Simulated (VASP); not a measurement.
# PtPb (Cm) in VASP: a series of runs

The runs below take PtPb through single point, with PBEsol.

Program: VASP 6.6.1. These are calculated values, not measurements. Logs are shortened: lines on timing, memory, paths and dates and some standing lists are left out, and cuts for length are marked.

### Step 1. The cell of the first run

Symmetry: Cm, No. 8, monoclinic system. Conventional cell: a = 6.483 Å, b = 3.743 Å, c = 7.266 Å, α = 90.00°, β = 90.00°, γ = 90.00°. Pt (site symmetry m) has 6 Pb at 2.69 to 2.92 Å as nearest neighbours. Pt (site symmetry m) has 6 Pb at 2.82 Å as nearest neighbours. Pb (site symmetry m) is surrounded by 6 Pt at 2.69 to 2.82 Å. Pb (site symmetry m) has 6 Pt at 2.80 to 2.92 Å as nearest neighbours.

### Step 2. Single point, PBEsol (atom 1 (Pt) moved +0.133 Å towards its neighbour atom 3 (Pb) at 2.823 Å)

The input, INCAR:

```
PREC = Accurate
ENCUT = 520
EDIFF = 1E-6
ISMEAR = 0
SIGMA = 0.15
LREAL = F
LASPH = T
NELM = 100
ALGO = Normal
ISIF = 2
LWAVE = F
LCHARG = F
GGA = PS
NBANDS = 32
```

The input, KPOINTS:

```
regular mesh
0
Gamma
  12 12 8
```

The input, POSCAR:

```
PtPb
1.0
    3.7431329980      0.0000000000      0.0000000000
   -1.8715664990      3.2416482660      0.0000000000
    0.0000000000      0.0000000000      7.2661394840
Pt Pb
2 2
Direct
    0.3175943845      0.6351887689      0.2381957883
    0.6666666667      0.3333333333      0.7500000000
    0.0000000000      0.0000000000      0.0000000000
    0.0000000000      0.0000000000      0.5000000000
```

Potentials or basis: VASP PAW PBE potentials, release 64 (Pt, Pb_d).

Started as:

```bash
cat potpaw_PBE.64/Pt/POTCAR potpaw_PBE.64/Pb_d/POTCAR > POTCAR
mpirun -np 1 vasp_std > vasp.out
```

OUTCAR:

```text
PREC = Accurate
   ENCUT = 520
   EDIFF = 1E-6
   ISMEAR = 0
   LREAL = F
   LASPH = T
   NELM = 100
   ISIF = 2
   GGA = PS

 ion  position               nearest neighbor table
   1  0.318  0.635  0.238-   3 2.69   4 2.80   3 2.81   3 2.81   4 2.92   4 2.92
   2  0.667  0.333  0.750-   3 2.82   4 2.82   3 2.82   4 2.82   3 2.82   4 2.82
   3  0.000  0.000  0.000-   1 2.69   1 2.81   1 2.81   2 2.82   2 2.82   2 2.82   4 3.63   4 3.63

   4  0.000  0.000  0.500-   1 2.80   2 2.82   2 2.82   2 2.82   1 2.92   1 2.92   3 3.63   3 3.63

  LATTYP: Found a hexagonal cell.
 ALAT       =     3.7431329980
 C/A-ratio  =     1.9411919074

  Lattice vectors:

 A1 = (   3.7431329980,   0.0000000000,   0.0000000000)
 A2 = (  -1.8715664990,   3.2416482660,   0.0000000000)
 A3 = (   0.0000000000,   0.0000000000,   7.2661394840)

Analysis of symmetry for initial positions (statically):
=====================================================================
 Subroutine PRICEL returns:
 Original cell was already a primitive cell.

 Routine SETGRP: Setting up the symmetry group for a
 hexagonal supercell.

 Subroutine GETGRP returns: Found  2 space group operations
 (whereof  2 operations were pure point group operations)
 out of a pool of 24 trial point group operations.

The static configuration has the point symmetry C_1h.

Analysis of symmetry for dynamics (positions and initial velocities):
=====================================================================
 Subroutine PRICEL returns:
 Original cell was already a primitive cell.

 Routine SETGRP: Setting up the symmetry group for a
 hexagonal supercell.

 Subroutine GETGRP returns: Found  2 space group operations
 (whereof  2 operations were pure point group operations)
 out of a pool of 24 trial point group operations.

The dynamic configuration has the point symmetry C_1h.

 Subroutine INISYM returns: Found  2 space group operations
 (whereof  2 operations are pure point group operations),
 and found     1 'primitive' translations

----------------------------------------------------------------------------------------

                                     Primitive cell

  volume of cell :      88.1668

  direct lattice vectors                    reciprocal lattice vectors
     3.743132998  0.000000000  0.000000000     0.267155883  0.154242521  0.000000000
    -1.871566499  3.241648266  0.000000000     0.000000000  0.308485042  0.000000000
     0.000000000  0.000000000  7.266139484     0.000000000  0.000000000  0.137624663

  length of vectors
     3.743132998  3.743132998  7.266139484     0.308485042  0.308485042  0.137624663

  position of ions in fractional coordinates (direct lattice)
     0.317594384  0.635188769  0.238195788
     0.666666667  0.333333333  0.750000000
     0.000000000  0.000000000  0.000000000
     0.000000000  0.000000000  0.500000000

  ion indices of the primitive-cell ions
   primitive index   ion index
                 1           1
                 2           2
                 3           3
                 4           4

----------------------------------------------------------------------------------------

 KPOINTS: regular mesh

Automatic generation of k-mesh.
 Grid dimensions read from file:
 generate k-points for:   12   12    8

 Generating k-lattice:

  Cartesian coordinates                     Fractional coordinates (reciprocal lattice)
     0.022262990  0.012853543  0.000000000     0.083333333  0.000000000  0.000000000
     0.000000000  0.025707087  0.000000000     0.000000000  0.083333333  0.000000000
     0.000000000  0.000000000  0.017203083     0.000000000  0.000000000  0.125000000

  Length of vectors
     0.025707087  0.025707087  0.017203083

  Shift w.r.t. Gamma in fractional coordinates (k-lattice)
     0.000000000  0.000000000  0.000000000

 Subroutine IBZKPT returns following result:
 ===========================================

 Found    320 irreducible k-points:

 Following reciprocal coordinates:
            Coordinates               Weight
  0.000000  0.000000  0.000000      1.000000
  0.083333  0.000000  0.000000      4.000000
  0.000000  0.083333  0.000000      2.000000
  0.166667  0.000000  0.000000      4.000000
  0.000000  0.166667  0.000000      2.000000
  0.250000  0.000000  0.000000      4.000000
[... 16 lines left out ...]
 -0.083333  0.416667  0.000000      4.000000
 -0.416667  0.333333  0.000000      4.000000
 [... further k-points ...]
   k-points           NKPTS =    320   k-points in BZ     NKDIM =    320   number of bands    NBANDS=     32
   number of dos      NEDOS =    301   number of ions     NIONS =      4
   total plane-waves  NPLWV =  42336
   dimension x,y,z NGX =    28 NGY =   28 NGZ =   54
   dimension x,y,z NGXF=    56 NGYF=   56 NGZF=  108
   ions per type =               2   2
   NGX,Y,Z   is equivalent  to a cutoff of  12.44, 12.44, 12.35 a.u.
   NGXF,Y,Z  is equivalent  to a cutoff of  24.87, 24.87, 24.71 a.u.
 SYSTEM =  unknown system
   PREC   = accura    normal or accurate (medium, high low for compatibility)
   ISTART =      0    job   : 0-new  1-cont  2-samecut
   ICHARG =      2    charge: 1-file 2-atom 10-const
   ISPIN  =      1    spin polarized calculation?
   LNONCOLLINEAR =      F non collinear calculations
   LSORBIT =      F    spin-orbit coupling
   LASPH  =      T    aspherical Exc in radial PAW
   ENCUT  =  520.0 eV  38.22 Ry    6.18 a.u.   6.96  6.96 13.51*2*pi/ulx,y,z
   NELM   =    100;   NELMIN=  2; NELMDL= -5     # of ELM steps
   EDIFF  = 0.1E-05   stopping-criterion for ELM
   LREAL  =      F    real-space projection
   EDIFFG = 0.1E-04   stopping-criterion for IOM
   NSW    =      0    number of steps for IOM
   IBRION =     -1    ionic relax: 0-MD 1-quasi-New 2-CG
   NFREE  =      0    steps in history (QN), initial steepest desc. (CG)
   ISIF   =      2    stress and relaxation
   ISYM   =      2    0-nonsym 1-usesym 2-fastsym
   POTIM  = 0.5000    time-step for ionic-motion
   TEBEG  =    0.0;   TEEND  =   0.0 temperature during run
   PSTRESS=    0.0 pullay stress
   NELECT =      48.0000    total number of electrons
   NUPDOWN=      -1.0000    fix difference up-down
   EMIN   =  10.00;   EMAX   =-10.00  energy-range for DOS
   EFERMI =   0.00;   METHOD = LEGACY
   ISMEAR =     0;   SIGMA  =   0.15  broadening in eV -4-tet -1-fermi 0-gaus
   EFERMI_NEDOS =   21; number of points for ismear=-14 and -15
   IALGO  =     38    algorithm
   IMIX   =      4    mixing-type and parameters
     AMIX     =   0.40;   BMIX     =  1.00
     AMIX_MAG =   1.60;   BMIX_MAG =  1.00
  volume/ion in A,a.u.               =      22.04       148.74
  Fermi-wavevector in a.u.,A,eV,Ry     =   1.336761  2.526111 24.312642  1.786929
  Thomas-Fermi vector in A             =   2.465362
   LORBIT       =      0    0 simple, 1 ext, 2 COOP (PROOUT), +10 PAW based schemes
   GGA     = PS    functional components
   LHFCALC =     F    Hartree Fock is set to
   AEXX    =    0.0000 exact exchange contribution
   IVDW    =     0    specifies the selected vdW correction
   LEPSILON=     F    determine dielectric tensor
   LRPA    =     F    only Hartree local field effects (RPA)
 non-spin polarized calculation
 Gauss-broadening in eV      SIGMA  =   0.15
  energy-cutoff  :      520.00
  volume of cell :       88.17
 maximum number of plane-waves:      2394
   NGX = 13   NGY = 13   NGZ = 27

 number of electron      48.0000006 magnetization

 Free energy of the ion-electron system (eV)
  ---------------------------------------------------
  ext. energy  EPLUGINS =         0.00000000
  ---------------------------------------------------
  free energy    TOTEN  =       -21.49274963 eV

  energy without entropy =      -21.47414500  energy(sigma->0) =      -21.48344732

 E-fermi :   8.2680     XC(G=0): -11.5893

 val. band max:        8.2652075672   @ k =   0.2500  -0.1667   0.3750
 cond. band min:       8.2683584798   @ k =  -0.2500  -0.0833   0.2500
 fundamental gap:      0.0031509126
 Fermi energy:         8.2680188187

 k-point     1 :       0.0000    0.0000    0.0000
  band No.  band energies     occupation
      1      -8.5270      2.00000
      2      -8.5039      2.00000
      3      -8.4868      2.00000
      4      -8.4312      2.00000
      5      -8.4258      2.00000
      6      -8.3874      2.00000
[... 24 lines left out ...]
     31      16.8003      0.00000
     32      16.9201      0.00000

 k-point     2 :       0.0833    0.0000    0.0000
  band No.  band energies     occupation
      1      -8.5211      2.00000
      2      -8.4999      2.00000
      3      -8.4845      2.00000
      4      -8.4323      2.00000
      5      -8.4231      2.00000
      6      -8.3892      2.00000
[... 24 lines left out ...]
     31      16.6618      0.00000
     32      17.2548      0.00000

 k-point     3 :       0.0000    0.0833    0.0000
  band No.  band energies     occupation
      1      -8.5219      2.00000
      2      -8.5037      2.00000
      3      -8.4786      2.00000
      4      -8.4355      2.00000
      5      -8.4195      2.00000
      6      -8.3908      2.00000
[... 24 lines left out ...]
     31      16.7711      0.00000
     32      17.2238      0.00000

 k-point     4 :       0.1667    0.0000    0.0000
  band No.  band energies     occupation
      1      -8.5112      2.00000
      2      -8.4963      2.00000
      3      -8.4722      2.00000
      4      -8.4418      2.00000
      5      -8.4099      2.00000
      6      -8.3963      2.00000
[... 654 lines left out ...]
     31      14.9952      0.00000
     32      16.6839      0.00000

 k-point    23 :      -0.0833    0.4167    0.0000
  band No.  band energies     occupation
      1      -8.5597      2.00000
      2      -8.4710      2.00000
      3      -8.4545      2.00000
      4      -8.4336      2.00000
      5      -8.3899      2.00000
      6      -8.3730      2.00000
[... 24 lines left out ...]
     31      14.9525      0.00000
     32      16.6883      0.00000

 k-point    24 :      -0.4167    0.3333    0.0000
  band No.  band energies     occupation
      1      -8.5441      2.00000
      2      -8.4751      2.00000
      3      -8.4540      2.00000
      4      -8.4484      2.00000
      5      -8.3912      2.00000
      6      -8.3847      2.00000
[... 24 lines left out ...]
     31      14.9140      0.00000
     32      16.7494      0.00000

 [... further k-points ...]

------------------------ aborting loop because EDIFF is reached ----------------------------------------

  FORCE on cell =-STRESS in cart. coord.  units (eV):
  Direction    XX          YY          ZZ          XY          YZ          ZX
  --------------------------------------------------------------------------------------
  -------------------------------------------------------------------------------------
  Total       -0.2731446      0.5398800      0.3112785      0.0000000      0.2381517      0.0000000
  in kB       -4.9636180      9.8107658      5.6565917      0.0000000      4.3277222      0.0000000
  external PRESSURE =       3.5012465 kB  Pullay stress =       0.0000000 kB

 VOLUME and BASIS-vectors are now :
 -----------------------------------------------------------------------------
  energy-cutoff  :      520.00
  volume of cell :       88.17
      direct lattice vectors                 reciprocal lattice vectors
     3.743132998  0.000000000  0.000000000     0.267155883  0.154242521  0.000000000
    -1.871566499  3.241648266  0.000000000     0.000000000  0.308485042  0.000000000
     0.000000000  0.000000000  7.266139484     0.000000000  0.000000000  0.137624663

 POSITION                                       TOTAL-FORCE (eV/Angst)
 -----------------------------------------------------------------------------------
      0.00000      2.05906      1.73076        -0.000000      0.434105      0.416210
      1.87157      1.08055      5.44960        -0.000000      0.052274     -0.035701
      0.00000      0.00000      0.00000        -0.000000     -0.328041     -0.279070
      0.00000      0.00000      3.63307         0.000000     -0.158338     -0.101439
 -----------------------------------------------------------------------------------
    total drift:                               -0.000000     -0.000634     -0.000136

  FREE ENERGIE OF THE ION-ELECTRON SYSTEM (eV)
  ---------------------------------------------------
  free  energy   TOTEN  =       -21.4927496349 eV

  energy  without entropy=      -21.4741449983  energy(sigma->0) =      -21.48344732
```

It took 4.4 min on 1 thread of Intel Xeon 6975P-C (Granite Rapids), shared host; peak memory 0.79 GiB.

Results:

* Free energy: -21.4927 eV
* Pressure: 0.4 GPa
* Largest force: 0.601 eV/Å
* Band gap on the k mesh: none (metal or under the smearing width)

Forces in eV/Å, atoms in the order of the input:
```
Pt   0.000  0.434  0.416
Pt   0.000  0.052 -0.036
Pb   0.000 -0.328 -0.279
Pb   0.000 -0.158 -0.101
```

Caveat: the PAW data sets were made with another functional, which shifts forces and pressure a little. The run has no spin-orbit coupling, so splittings on Pb, Pt are missing.

### Step 3. Single point, PBEsol (atom 1 (Pt) moved -0.200 Å towards its neighbour atom 3 (Pb) at 2.823 Å)

INCAR: that of step 2 with these lines changed.

```diff
@@ -11,4 +11,6 @@
 LWAVE = F
-LCHARG = F
+LCHARG = T
 GGA = PS
+LELF = T
+LVHAR = T
 NBANDS = 32
```

KPOINTS is that of step 2.

POSCAR: that of step 2 with these lines changed.

```diff
@@ -8,3 +8,3 @@
 Direct
-    0.3175943845      0.6351887689      0.2381957883
+    0.3569476602      0.7138953205      0.2677107452
     0.6666666667      0.3333333333      0.7500000000
```

Potentials or basis: VASP PAW PBE potentials, release 64 (Pt, Pb_d).

Started as:

```bash
cat potpaw_PBE.64/Pt/POTCAR potpaw_PBE.64/Pb_d/POTCAR > POTCAR
mpirun -np 1 vasp_std > vasp.out
```

Run time: 5.1 min. Hardware: 1 thread of Intel Xeon 6975P-C (Granite Rapids), shared host; peak memory 0.79 GiB.

The run converged. Its results:

* Free energy: -21.4538 eV
* Pressure: 0.8 GPa
* Largest force: 0.816 eV/Å
* Band gap on the k mesh: none (metal or under the smearing width)

Forces on the atoms (eV/Å):
```
Pt   0.000 -0.466 -0.671
Pt   0.000 -0.067  0.057
Pb   0.000  0.129  0.129
Pb   0.000  0.404  0.485
```

Stress tensor (GPa, compression positive):
```
 1.71  0.00  0.00
 0.00 -0.46  0.66
 0.00  0.66  1.03
```

Levels at points of the mesh, in eV from the Fermi level:
```tsv
k point	band 22	band 23	band 24	band 25	band 26	band 27
(0.00, 0.00, 0.00)	-2.28	-2.26	1.81	4.17	5.27	5.68
(0.50, 0.00, 0.00)	-1.65	-1.44	-0.97	-0.41	0.20	1.32
(0.00, 0.50, 0.00)	-1.64	-1.16	-0.86	-0.68	0.30	1.27
(0.00, 0.00, 0.50)	-2.25	-1.59	-1.28	5.37	5.49	5.85
(0.50, 0.00, 0.50)	-1.71	-1.15	-1.10	1.62	2.10	3.01
(0.00, 0.50, 0.50)	-1.70	-1.07	-1.02	1.40	1.88	3.13
```

Caveat: the PAW data sets were made with another functional, which shifts forces and pressure a little. The run has no spin-orbit coupling, so splittings on Pb, Pt are missing.
